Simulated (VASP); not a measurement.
# Zn15S15Cl (a cell with a defect) in VASP: relaxation of the atoms with PBE

Aim: the relaxation of the atoms of Zn15S15Cl (a cell with a defect) with PBE.

All numbers are computed with VASP 6.6.1; they aren't measurements. Logs are shortened: lines on timing, memory, paths and dates and some standing lists are left out, and cuts for length are marked.

### Step 1. The cell of the first run

The cell holds a defect, 31 atoms: a = 9.429 Å, b = 9.429 Å, c = 9.429 Å, α = 109.47°, β = 109.47°, γ = 109.47°.

### Step 2. Relaxation of the atoms, PBE

INCAR

```
ALGO = Normal
EDIFF = 1E-7
EDIFFG = -0.03
ENCUT = 450
GGA = PE
GGA_COMPAT = F
IBRION = 2
ISIF = 2
ISMEAR = -1
LASPH = T
LCHARG = F
LREAL = Auto
LWAVE = F
NELECT = 278.0
NELM = 120
NELMIN = 4
NSW = 100
PREC = Accurate
SIGMA = 0.01
```

KPOINTS

```
Automatic mesh
0
Gamma
  1 1 1
  0.25 0.25 0.25
```

POSCAR

```
Zn15S15Cl
1.0
   -5.4436607500      5.4436607500     -5.4436607500
    5.4436607500      5.4436607500      5.4436607500
    5.4436607500     -5.4436607500     -5.4436607500
Zn S Cl
15 15 1
Direct
    0.0000000000      0.0000000000      0.0000000000
    0.0000000000      0.2500000000      0.7500000000
    0.0000000000      0.5000000000      0.5000000000
    0.0000000000      0.7500000000      0.2500000000
    0.2500000000      0.0000000000      0.7500000000
    0.2500000000      0.2500000000      0.5000000000
    0.2500000000      0.7500000000      0.0000000000
    0.5000000000      0.0000000000      0.5000000000
    0.5000000000      0.2500000000      0.2500000000
    0.5000000000      0.5000000000      0.0000000000
    0.5000000000      0.7500000000      0.7500000000
    0.7500000000      0.0000000000      0.2500000000
    0.7500000000      0.2500000000      0.0000000000
    0.7500000000      0.5000000000      0.7500000000
    0.7500000000      0.7500000000      0.5000000000
    0.0000000000      0.0000000000      0.7500000000
    0.0000000000      0.2500000000      0.5000000000
    0.0000000000      0.7500000000      0.0000000000
    0.2500000000      0.0000000000      0.5000000000
    0.2500000000      0.2500000000      0.2500000000
    0.2500000000      0.5000000000      0.0000000000
    0.2500000000      0.7500000000      0.7500000000
    0.5000000000      0.0000000000      0.2500000000
    0.5000000000      0.2500000000      0.0000000000
    0.5000000000      0.5000000000      0.7500000000
    0.5000000000      0.7500000000      0.5000000000
    0.7500000000      0.0000000000      0.0000000000
    0.7500000000      0.2500000000      0.7500000000
    0.7500000000      0.5000000000      0.5000000000
    0.7500000000      0.7500000000      0.2500000000
    0.0000000000      0.5000000000      0.2500000000
```

Potentials or basis: VASP PAW PBE potentials, release 64 (Zn, S, Cl).

Launch:

```bash
cat potpaw_PBE.64/Zn/POTCAR potpaw_PBE.64/S/POTCAR potpaw_PBE.64/Cl/POTCAR > POTCAR
mpirun -np 1 vasp_std > vasp.out
```

OUTCAR:

```text
EDIFF = 1E-7
   EDIFFG = -0.03
   ENCUT = 450
   GGA = PE
   IBRION = 2
   ISIF = 2
   ISMEAR = -1
   LASPH = T
   LREAL = Auto
   NELECT = 278.0
   NELM = 120
   NELMIN = 4
   NSW = 100
   PREC = Accurate

 ion  position               nearest neighbor table
   1  0.000  0.000  0.000-  16 2.36  18 2.36  20 2.36  27 2.36
   2  0.000  0.250  0.750-  16 2.36  17 2.36  21 2.36  28 2.36
   3  0.000  0.500  0.500-  17 2.36  22 2.36  29 2.36  31 2.36
   4  0.000  0.750  0.250-  18 2.36  19 2.36  30 2.36  31 2.36
   5  0.250  0.000  0.750-  16 2.36  19 2.36  22 2.36  24 2.36
   6  0.250  0.250  0.500-  17 2.36  19 2.36  20 2.36  25 2.36
[... 11 lines left out ...]
  18  0.000  0.750  0.000-   1 2.36   4 2.36   7 2.36  14 2.36
  19  0.250  0.000  0.500-   4 2.36   5 2.36   6 2.36   8 2.36
  20  0.250  0.250  0.250-   1 2.36   6 2.36   9 2.36
  21  0.250  0.500  0.000-   2 2.36   7 2.36  10 2.36
  22  0.250  0.750  0.750-   3 2.36   5 2.36   7 2.36  11 2.36
  23  0.500  0.000  0.250-   7 2.36   8 2.36   9 2.36  12 2.36
  24  0.500  0.250  0.000-   5 2.36   9 2.36  10 2.36  13 2.36
  25  0.500  0.500  0.750-   6 2.36  10 2.36  11 2.36  14 2.36
  26  0.500  0.750  0.500-   8 2.36  11 2.36  15 2.36
  27  0.750  0.000  0.000-   1 2.36  11 2.36  12 2.36  13 2.36
  28  0.750  0.250  0.750-   2 2.36   8 2.36  13 2.36  14 2.36
  29  0.750  0.500  0.500-   3 2.36   9 2.36  14 2.36  15 2.36
  30  0.750  0.750  0.250-   4 2.36  10 2.36  12 2.36  15 2.36
  31  0.000  0.500  0.250-   3 2.36   4 2.36  13 2.36

  LATTYP: Found a body centered cubic cell.
 ALAT       =    10.8873215000

  Lattice vectors:

 A1 = (  -5.4436607500,   5.4436607500,  -5.4436607500)
 A2 = (   5.4436607500,   5.4436607500,   5.4436607500)
 A3 = (   5.4436607500,  -5.4436607500,  -5.4436607500)

Analysis of symmetry for initial positions (statically):
=====================================================================
 Subroutine PRICEL returns:
 Original cell was already a primitive cell.

 Routine SETGRP: Setting up the symmetry group for a
 body centered cubic supercell.

 Subroutine GETGRP returns: Found  6 space group operations
 (whereof  1 operations were pure point group operations)
 out of a pool of 48 trial point group operations.

The static configuration has the point symmetry C_1 .
 The point group associated with its full space group is C_3v.

Analysis of symmetry for dynamics (positions and initial velocities):
=====================================================================
 Subroutine PRICEL returns:
 Original cell was already a primitive cell.

 Routine SETGRP: Setting up the symmetry group for a
 body centered cubic supercell.

 Subroutine GETGRP returns: Found  6 space group operations
 (whereof  1 operations were pure point group operations)
 out of a pool of 48 trial point group operations.

The dynamic configuration has the point symmetry C_1 .
 The point group associated with its full space group is C_3v.

 Subroutine INISYM returns: Found  6 space group operations
 (whereof  1 operations are pure point group operations),
 and found     1 'primitive' translations

----------------------------------------------------------------------------------------

                                     Primitive cell

  volume of cell :     645.2576

  direct lattice vectors                    reciprocal lattice vectors
    -5.443660750  5.443660750 -5.443660750     0.000000000  0.091849956 -0.091849956
     5.443660750  5.443660750  5.443660750     0.091849956  0.091849956  0.000000000
     5.443660750 -5.443660750 -5.443660750     0.091849956  0.000000000 -0.091849956

  length of vectors
     9.428696998  9.428696998  9.428696998     0.129895453  0.129895453  0.129895453

  position of ions in fractional coordinates (direct lattice)
     0.000000000  0.000000000  0.000000000
     0.000000000  0.250000000  0.750000000
     0.000000000  0.500000000  0.500000000
     0.000000000  0.750000000  0.250000000
     0.250000000  0.000000000  0.750000000
     0.250000000  0.250000000  0.500000000
[... 23 lines left out ...]
     0.750000000  0.750000000  0.250000000
     0.000000000  0.500000000  0.250000000

  ion indices of the primitive-cell ions
   primitive index   ion index
                 1           1
                 2           2
                 3           3
                 4           4
                 5           5
                 6           6
[... 23 lines left out ...]
                30          30
                31          31

----------------------------------------------------------------------------------------

 KPOINTS: Automatic mesh

Automatic generation of k-mesh.
 Grid dimensions read from file:
 generate k-points for:    1    1    1

 Generating k-lattice:

  Cartesian coordinates                     Fractional coordinates (reciprocal lattice)
     0.000000000  0.091849956 -0.091849956     1.000000000  0.000000000  0.000000000
     0.091849956  0.091849956  0.000000000     0.000000000  1.000000000  0.000000000
     0.091849956  0.000000000 -0.091849956     0.000000000  0.000000000  1.000000000

  Length of vectors
     0.129895453  0.129895453  0.129895453

  Shift w.r.t. Gamma in fractional coordinates (k-lattice)
     0.250000000  0.250000000  0.250000000

 Subroutine IBZKPT returns following result:
 ===========================================

 Found      1 irreducible k-points:

 Following reciprocal coordinates:
            Coordinates               Weight
  0.250000  0.250000  0.250000      2.000000
   k-points           NKPTS =      1   k-points in BZ     NKDIM =      1   number of bands    NBANDS=    166
   number of dos      NEDOS =    301   number of ions     NIONS =     31
   total plane-waves  NPLWV = 343000
   dimension x,y,z NGX =    70 NGY =   70 NGZ =   70
   dimension x,y,z NGXF=   140 NGYF=  140 NGZF=  140
   ions per type =              15  15   1
   NGX,Y,Z   is equivalent  to a cutoff of  12.34, 12.34, 12.34 a.u.
   NGXF,Y,Z  is equivalent  to a cutoff of  24.68, 24.68, 24.68 a.u.
 SYSTEM =  unknown system
   PREC   = accura    normal or accurate (medium, high low for compatibility)
   ISTART =      0    job   : 0-new  1-cont  2-samecut
   ICHARG =      2    charge: 1-file 2-atom 10-const
   ISPIN  =      1    spin polarized calculation?
   LNONCOLLINEAR =      F non collinear calculations
   LSORBIT =      F    spin-orbit coupling
   LASPH  =      T    aspherical Exc in radial PAW
   ENCUT  =  450.0 eV  33.07 Ry    5.75 a.u.  16.31 16.31 16.31*2*pi/ulx,y,z
   NELM   =    120;   NELMIN=  4; NELMDL= -5     # of ELM steps
   EDIFF  = 0.1E-06   stopping-criterion for ELM
   LREAL  =      T    real-space projection
   EDIFFG = -.3E-01   stopping-criterion for IOM
   NSW    =    100    number of steps for IOM
   IBRION =      2    ionic relax: 0-MD 1-quasi-New 2-CG
   NFREE  =      1    steps in history (QN), initial steepest desc. (CG)
   ISIF   =      2    stress and relaxation
   ISYM   =      2    0-nonsym 1-usesym 2-fastsym
   POTIM  = 0.5000    time-step for ionic-motion
   TEBEG  =    0.0;   TEEND  =   0.0 temperature during run
   PSTRESS=    0.0 pullay stress
   NELECT =     278.0000    total number of electrons
   NUPDOWN=      -1.0000    fix difference up-down
   EMIN   =  10.00;   EMAX   =-10.00  energy-range for DOS
   EFERMI =   0.00;   METHOD = LEGACY
   ISMEAR =    -1;   SIGMA  =   0.01  broadening in eV -4-tet -1-fermi 0-gaus
   EFERMI_NEDOS =   21; number of points for ismear=-14 and -15
   IALGO  =     38    algorithm
   IMIX   =      4    mixing-type and parameters
     AMIX     =   0.40;   BMIX     =  1.00
     AMIX_MAG =   1.60;   BMIX_MAG =  1.00
  volume/ion in A,a.u.               =      20.81       140.46
  Fermi-wavevector in a.u.,A,eV,Ry     =   1.236456  2.336563 20.800910  1.528824
  Thomas-Fermi vector in A             =   2.371064
   LORBIT       =      0    0 simple, 1 ext, 2 COOP (PROOUT), +10 PAW based schemes
   GGA     = PE    functional components
   LHFCALC =     F    Hartree Fock is set to
   AEXX    =    0.0000 exact exchange contribution
   IVDW    =     0    specifies the selected vdW correction
   LEPSILON=     F    determine dielectric tensor
   LRPA    =     F    only Hartree local field effects (RPA)
 conjugate gradient relaxation of ions
 non-spin polarized calculation
  energy-cutoff  :      450.00
  volume of cell :      645.26
 maximum number of plane-waves:     13916
 NGX is ok and might be reduce to    70
   NGX = 33   NGY = 33   NGZ = 33

--------------------------------------- Ionic step        1  -------------------------------------------

 number of electron     278.0000344 magnetization

 Free energy of the ion-electron system (eV)
  ---------------------------------------------------
  ext. energy  EPLUGINS =         0.00000000
  ---------------------------------------------------
  free energy    TOTEN  =      -101.07187034 eV

  energy without entropy =     -101.07187034  energy(sigma->0) =     -101.07187034

------------------------ aborting loop because EDIFF is reached ----------------------------------------

  FORCE on cell =-STRESS in cart. coord.  units (eV):
  Direction    XX          YY          ZZ          XY          YZ          ZX
  --------------------------------------------------------------------------------------
  -------------------------------------------------------------------------------------
  Total        7.9039068      7.9039068      7.9039068      1.1803406      1.1803406     -1.1803406
  in kB       19.6254328     19.6254328     19.6254328      2.9307904      2.9307904     -2.9307904
  external PRESSURE =      19.6254328 kB  Pullay stress =       0.0000000 kB
[... 176 lines left out ...]
  FREE ENERGIE OF THE ION-ELECTRON SYSTEM (eV)
  ---------------------------------------------------
  free  energy   TOTEN  =      -101.4464072961 eV

  energy  without entropy=     -101.4464072961  energy(sigma->0) =     -101.44640730

[... ionic steps 4 to 9 ...]

--------------------------------------- Ionic step       10  -------------------------------------------

 number of electron     278.0000008 magnetization

------------------------ aborting loop because EDIFF is reached ----------------------------------------

  FORCE on cell =-STRESS in cart. coord.  units (eV):
  Direction    XX          YY          ZZ          XY          YZ          ZX
  --------------------------------------------------------------------------------------
  -------------------------------------------------------------------------------------
  Total        8.2184633      8.2184633      8.2184633      0.0451670      0.0451670     -0.0451670
  in kB       20.4064781     20.4064781     20.4064781      0.1121499      0.1121499     -0.1121499
  external PRESSURE =      20.4064781 kB  Pullay stress =       0.0000000 kB
[... 115 lines left out ...]
  energy  without entropy=     -101.5649758654  energy(sigma->0) =     -101.56497587

--------------------------------------- Ionic step       12  -------------------------------------------

 number of electron     278.0000013 magnetization

 Free energy of the ion-electron system (eV)
  ---------------------------------------------------
  ext. energy  EPLUGINS =         0.00000000
  ---------------------------------------------------
  free energy    TOTEN  =      -101.56644231 eV

  energy without entropy =     -101.56644231  energy(sigma->0) =     -101.56644231

 E-fermi :   1.9936     XC(G=0):  -9.3833

 val. band max:        1.7078257307   @ k =   0.2500   0.2500   0.2500
 cond. band min:       4.9464066697   @ k =   0.2500   0.2500   0.2500
 fundamental gap:      3.2385809390
 Fermi energy:         1.9935850251

 k-point     1 :       0.2500    0.2500    0.2500
  band No.  band energies     occupation
      1     -13.4294      2.00000
      2     -10.8817      2.00000
      3     -10.8817      2.00000
      4     -10.8517      2.00000
      5     -10.6219      2.00000
      6     -10.3252      2.00000
[... 143 lines left out ...]
    150       6.0638      0.00000
    151       6.0638      0.00000
 [bands above 151 left out]

------------------------ aborting loop because EDIFF is reached ----------------------------------------

  FORCE on cell =-STRESS in cart. coord.  units (eV):
  Direction    XX          YY          ZZ          XY          YZ          ZX
  --------------------------------------------------------------------------------------
  -------------------------------------------------------------------------------------
  Total        8.2298631      8.2298631      8.2298631      0.0386665      0.0386665     -0.0386665
  in kB       20.4347836     20.4347836     20.4347836      0.0960090      0.0960090     -0.0960090
  external PRESSURE =      20.4347836 kB  Pullay stress =       0.0000000 kB
[... 46 lines left out ...]
  FREE ENERGIE OF THE ION-ELECTRON SYSTEM (eV)
  ---------------------------------------------------
  free  energy   TOTEN  =      -101.5664423148 eV

  energy  without entropy=     -101.5664423148  energy(sigma->0) =     -101.56644231

 reached required accuracy - stopping structural energy minimisation
```

Wall time 74 min (1 thread of Intel Xeon 8259CL, shared host); peak memory 0.82 GiB.

What came out:

```yaml
Free_energy: -101.5664 eV
Energy_gained_by_relaxing: 16.0 meV/atom
Ionic_steps: 12
Largest_force_after_relaxing: 0.026 eV/Å
```

Forces in eV/Å, atoms in the order of the input:
```
Zn  -0.011  0.003  0.007
Zn  -0.011 -0.007 -0.003
Zn   0.009 -0.009 -0.009
Zn   0.009  0.009  0.009
Zn  -0.017 -0.014  0.014
Zn   0.007  0.003 -0.011
Zn   0.007  0.011 -0.003
Zn  -0.003  0.011  0.007
Zn   0.002  0.003  0.002
Zn   0.002 -0.002 -0.003
Zn  -0.003 -0.007 -0.011
Zn   0.014  0.017  0.014
Zn  -0.009 -0.009  0.009
Zn   0.014 -0.014 -0.017
Zn  -0.003 -0.002  0.002
S   -0.019 -0.003  0.003
S    0.008  0.000 -0.003
S    0.008  0.003  0.000
S    0.000  0.003  0.008
S   -0.012  0.003 -0.012
S   -0.012  0.012 -0.003
S    0.000 -0.008 -0.003
S    0.003  0.019  0.003
S   -0.004 -0.009  0.009
S    0.003 -0.003 -0.019
S   -0.003  0.012 -0.012
S   -0.003  0.000  0.008
S   -0.003 -0.008  0.000
S    0.009 -0.009 -0.004
S    0.009  0.004  0.009
Cl   0.010 -0.010  0.010
```

Step by step:
| step | energy change (eV) | largest force (eV/Å) | pressure (GPa) |
| --- | --- | --- | --- |
| 1 | 0.0000 | 0.8837 | 1.96 |
| 2 | -0.2940 | 0.4882 | 2.08 |
| 3 | -0.3745 | 0.2701 | 2.26 |
| 4 | -0.4132 | 0.1919 | 2.24 |
| 5 | -0.4460 | 0.2241 | 2.20 |
| 6 | -0.4709 | 0.2174 | 2.12 |
| 7 | -0.4757 | 0.2135 | 2.07 |
| 8 | -0.4857 | 0.1529 | 2.05 |
| 9 | -0.4877 | 0.1143 | 2.04 |
| 10 | -0.4925 | 0.0671 | 2.04 |
| 11 | -0.4931 | 0.0441 | 2.04 |
| 12 | -0.4946 | 0.0259 | 2.04 |

Final structure:
```
Zn S Cl
1.0
    -5.44366    5.44366   -5.44366
     5.44366    5.44366    5.44366
     5.44366   -5.44366   -5.44366
Zn S Cl
15 15 1
Direct
  0.01405 0.00912 0.01023
  0.01405 0.26023 0.75912
  0.00069 0.50000 0.51707
  0.00069 0.76707 0.25000
  0.24957 0.00134 0.75134
  0.25382 0.24889 0.48977
  0.25382 0.73977 0.99889
  0.50493 0.99088 0.50111
  0.48922 0.24568 0.25000
  0.48922 0.50000 0.99568
  0.50493 0.75111 0.74088
  0.74822 0.99866 0.25000
  0.73362 0.23293 0.98293
  0.74822 0.50000 0.74866
  0.74355 0.75432 0.50432
  0.00155 0.00140 0.75140
  0.00187 0.24797 0.49798
  0.00187 0.74798 0.99797
  0.25390 0.00001 0.50203
  0.25096 0.25848 0.25000
  0.25096 0.50000 0.00848
  0.25390 0.75203 0.75001
  0.50015 0.99860 0.25000
  0.50010 0.25129 0.00129
  0.50015 0.50000 0.74860
  0.49248 0.74152 0.49152
  0.75389 0.99999 0.00202
  0.75389 0.25202 0.74999
  0.74881 0.50000 0.49871
  0.74881 0.74871 0.25000
  0.98808 0.50000 0.25000
```

Levels at points of the mesh, in eV from the Fermi level:
| k point | band 135 | band 136 | band 137 | band 138 | band 139 | band 140 | band 141 | band 142 | band 143 | band 144 |
| --- | --- | --- | --- | --- | --- | --- | --- | --- | --- | --- |
| (0.25, 0.25, 0.25) | -0.70 | -0.70 | -0.70 | -0.29 | -0.29 | 2.95 | 3.11 | 3.11 | 3.37 | 3.81 |

Caveat: the k points lie up to 0.82 Å⁻¹ apart, too coarse for converged energies, forces and pressures; the cell carries a net charge on a neutralising background, which shifts energy and pressure; the cell is charged against a uniform background, so pressure and absolute levels hang on convention.
